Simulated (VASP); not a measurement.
A run of VASP 6.6.1:

INCAR

```
SYSTEM = Li2BiO3
  PREC = Accurate
  ENCUT = 520
  EDIFF = 1E-6
  ISMEAR = 0
  SIGMA = 0.15
  LREAL = .False.
  LASPH = .True.
  NELM = 100
  ALGO = Fast
  ISIF = 2
  LWAVE = .False.
  LCHARG = .True.
  GGA = PE
  LELF = .True.
  LVHAR = .True.
  NBANDS = 28
```

KPOINTS

```
Automatic mesh
0
Gamma
  7 7 8
  0 0 0
```

The input POSCAR:

```
Li2BiO3
1.0
    2.1936130000     -4.8700320000      0.0000000000
    2.1936130000      4.8700320000      0.0000000000
    0.0000000000      0.0000000000      3.4287310000
Li Bi O
2 1 3
Direct
    0.6562620000      0.3437380000      0.5000000000
    0.3437380000      0.6562620000      0.5000000000
    0.0000000000      0.0000000000      0.0000000000
    0.1478340000      0.8521660000      0.5000000000
    0.8521660000      0.1478340000      0.5000000000
    0.5000000000      0.5000000000      0.0000000000
```

Potentials or basis: VASP PAW PBE potentials, release 64 (Li_sv, Bi_d, O).

Run with:

```sh
$ cat potpaw_PBE.64/Li_sv/POTCAR potpaw_PBE.64/Bi_d/POTCAR potpaw_PBE.64/O/POTCAR > POTCAR
$ mpirun -np 1 vasp_std > vasp.out
```

Hardware: 1 thread of Intel(R) Xeon(R) Platinum 8259CL CPU @ 2.50GHz (Skylake/Cascade Lake) (shared host).

Task: Estimate the wall time of this run.

Result: It took 11 min on 1 thread of Intel(R) Xeon(R) Platinum 8259CL CPU @ 2.50GHz (Skylake/Cascade Lake), on a shared host, peak memory 0.3 GiB. Counts: scf iterations 55, k points 80.
